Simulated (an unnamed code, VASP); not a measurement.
# Cross-check of Si2Ni between VASP and the unnamed code, part 2 of 2

Wanted: the spread between two codes on one cell, functional and k mesh. The cell is taken from a series of runs on this material, whose earlier steps may have relaxed, scaled, displaced or heated it; both programs get it as it stands.

VASP 6.6.1 and the unnamed code.

So far. Step 5 (VASP: single point, LDA, pair 2): The run ends at a pressure of 22.45 GPa. Step 6 (unnamed code: single point, LDA, pair 2): The run ends at a pressure of 22.52 GPa.

### Step 7. Comparison

What differs besides the data sets and the points named for the pairs above, as far as they apply: the data sets hold 26 valence electrons in the unnamed code (on its PAW soft_1 files) and 18 in VASP. Total energies have different zeros and are not compared.

Compared:

```csv
quantity,unnamed code,VASP,difference
pressure (GPa),22.52,22.45,+0.07
```

### Step 8. VASP: single point, LDA, pair 3

A single point takes one fixed geometry, so differences don't come from the geometry; what else differs is listed under the comparison. The cell compared in this pair holds 35.98 Å³, against 34.45 Å³ for the pair before.

Input file INCAR:

```
SYSTEM = Si2Ni
PREC = Accurate
ENCUT = 600
EDIFF = 1E-06
NELM = 120
ISMEAR = 1
SIGMA = 0.2
LREAL = .FALSE.
ALGO = Normal
GGA = PW92
NBANDS = 15
LASPH = .TRUE.
LORBIT = 11
LWAVE = .FALSE.
LCHARG = .FALSE.
ISIF = 2
GGA_COMPAT = .FALSE.
```

Input file POSCAR:

```
Si2Ni
1.0
    0.0000000000      2.6202008751      2.6202008751
    2.6202008751      0.0000000000      2.6202008751
    2.6202008751      2.6202008751      0.0000000000
Si Ni
2 1
Direct
    0.2500000000      0.2500000000      0.2500000000
    0.7500000000      0.7500000000      0.7500000000
    0.0000000000      0.0000000000      0.0000000000
```

Input file KPOINTS:

```
Automatic mesh
0
Gamma
16 16 16
0 0 0
```

PAW data sets: Si and Ni (LDA family, release 64).

Command:

```console
$ mpirun -np 1 vasp_std
```

Numbers of over 12 decimals in the logs are rounded to 6 here.

Output:

```text
[... set-up lines as in an earlier step ...]
 entering main loop
       N       E                     dE             d eps       ncg     rms          rms(c)
DAV:   1     0.739188766608E+02    0.73919E+02   -0.87591E+03  4366   0.141E+03
DAV:   2    -0.175339641034E+02   -0.91453E+02   -0.84794E+02  4595   0.252E+02
DAV:   3    -0.218763232582E+02   -0.43424E+01   -0.42647E+01  5717   0.589E+01
DAV:   4    -0.219517155467E+02   -0.75392E-01   -0.75313E-01  5176   0.724E+00
[...]
DAV:  12    -0.198091811861E+02   -0.68966E-05   -0.33919E-05  5845   0.966E-02    0.190E-02
DAV:  13    -0.198091778380E+02    0.33481E-05   -0.81430E-06  5929   0.797E-02    0.420E-03
DAV:  14    -0.198091779774E+02   -0.13937E-06   -0.86953E-07  2939   0.749E-03
   1 F= -.19809178E+02 E0= -.19809177E+02  d E =-.298690E-05
```

From OUTCAR (step 8):

```text
  Total        2.6561874      2.6561874      2.6561874      0.0000000      0.0000000      0.0000000
  in kB      118.2865966    118.2865966    118.2865966      0.0000000      0.0000000      0.0000000
  external PRESSURE =     118.2865966 kB  Pullay stress =       0.0000000 kB

 POSITION                                       TOTAL-FORCE (eV/Angst)
 -----------------------------------------------------------------------------------
      1.31010      1.31010      1.31010        -0.000000     -0.000000     -0.000000
      3.93030      3.93030      3.93030         0.000000      0.000000      0.000000
      0.00000      0.00000      0.00000         0.000000     -0.000000      0.000000
 -----------------------------------------------------------------------------------
    total drift:                                0.000000     -0.000000     -0.000000

  FREE ENERGIE OF THE ION-ELECTRON SYSTEM (eV)
  ---------------------------------------------------
  free  energy   TOTEN  =       -19.8091779774 eV

  energy  without entropy=      -19.8091749905  energy(sigma->0) =      -19.80917698

[... 1 part as in an earlier step ...]

[... 2 further parts left out ...]
[key lines of the parts left out:]
E-fermi :  11.8880
```

The run ends at a pressure of 11.83 GPa.

### Step 9. The unnamed code: single point, LDA, pair 3

The same cell, functional (in two slightly different forms), mesh and smearing now go to the unnamed code, which takes its cutoff from its data sets.

The cell is taken from a series of runs on this material, whose earlier steps may have relaxed, scaled, displaced or heated it; both programs get it as it stands.

Input file input.yaml:

```yaml
crystal:
  lattice:
    - [0.0, 2.6202008751, 2.6202008751]
    - [2.6202008751, 0.0, 2.6202008751]
    - [2.6202008751, 2.6202008751, 0.0]
  atoms:
    - { symbol: Si, position: [0.25, 0.25, 0.25] }
    - { symbol: Si, position: [0.75, 0.75, 0.75] }
    - { symbol: Ni, position: [0.0, 0.0, 0.0] }
kpoints:
  mp_grid: { grid: [16, 16, 16] }
hamiltonian:
  xc: lda
  pseudopotentials: { kind: paw, paw: { folder: soft_1 }, xc_functional: pbe }
scf:
  occupations: { method: methfessel_paxton, width: 0.2 }
output:
  forces: true
  stress: true
  eigenvalues: true
```

Command:

```console
$ dft run input.yaml --threads 4 --pin off --max-ram 10240MiB --backend cpu --events-out ev --progress --plain --runs-dir out
```

Output:

```text
[...]
Crystal: 3 atoms, lattice volume = 35.978 Å³
Basis set: ecut = 420 eV, 725 PW (Γ)
Bands: 17, of which v1, the nominal top of the filled ones, is band 13 counted from 1 (12 counted from 0)
Symmetry: 48 space group operations
[...]
k-points: 145 of 4096
[...]
--- Band table (eV; the first three rows and the last of 145) ---
  k-point 0: bands = [... 9 lower, 10.5576, 14.9981, 16.4879, 16.4879, 16.4879, 16.7291, 16.7291, 16.7291]
  k-point 1: bands = [... 9 lower, 10.5451, 14.7584, 15.6489, 15.9976, 15.9976, 17.2501, 17.2501, 17.8590]
  k-point 2: bands = [... 9 lower, 10.5136, 13.7600, 15.4401, 15.4401, 15.6158, 17.7443, 17.7443, 18.8443]
  k-point 144: bands = [... 9 lower, 10.3682, 10.4676, 10.9590, 11.8417, 17.0609, 17.0609, 19.1609, 19.9916]
[key lines of the parts left out:]
SCF converged after 9 iterations
Free energy (F): -6992.012017 eV
Fermi energy:    14.727245 eV
P = ⅓ Tr σ = 11.8927 GPa (118.927 kbar)
```

Elapsed: 0.63 s, on 4 threads of AMD EPYC 9B45 (Zen 5), shared host; peak memory 0.44 GiB.

The run ends at a pressure of 11.89 GPa.

### Step 10. Side by side

What differs besides the data sets and the points named for the pairs above, as far as they apply: the data sets hold 26 valence electrons in the unnamed code (on its PAW soft_1 files) and 18 in VASP. Total energies have different zeros and are not compared.

The two programs side by side:

| quantity | unnamed code | VASP | difference |
| --- | --- | --- | --- |
| pressure (GPa) | 11.89 | 11.83 | +0.06 |

### Step 11. Outcome

* difference in pressure (single point, LDA, pair 1): 0.067 GPa
* difference in pressure (single point, LDA, pair 2): 0.067 GPa
* difference in pressure (single point, LDA, pair 3): 0.064 GPa

**Reading.** The difference in pressure is 0.067 GPa (single point, LDA, pair 1), within the 1 GPa picked in this series as the mark of a large difference. The data sets hold unlike numbers of valence electrons (26 in the unnamed code and 18 in VASP), so part of the differences may come from the potentials. 2 further pairs of this series are not shown here. Such differences can come from data sets, numerical settings and the points named under the comparisons, not from the functional's error against experiment.

[Lines on the potential files, build, host, timing and source positions are cut from VASP's logs without a mark.]

[Logs are printed without paths, hosts, clocks, repeated set-up lines and the standing remarks that a program may print on its own settings, such as how far it seeks lower states.]

[Hosts, paths, dates, database ids (printed as entryN), source tags and the programs' standing remarks are cut or masked in the printed files.]

[VASP runs that did not converge can be left out without a line of their own.]
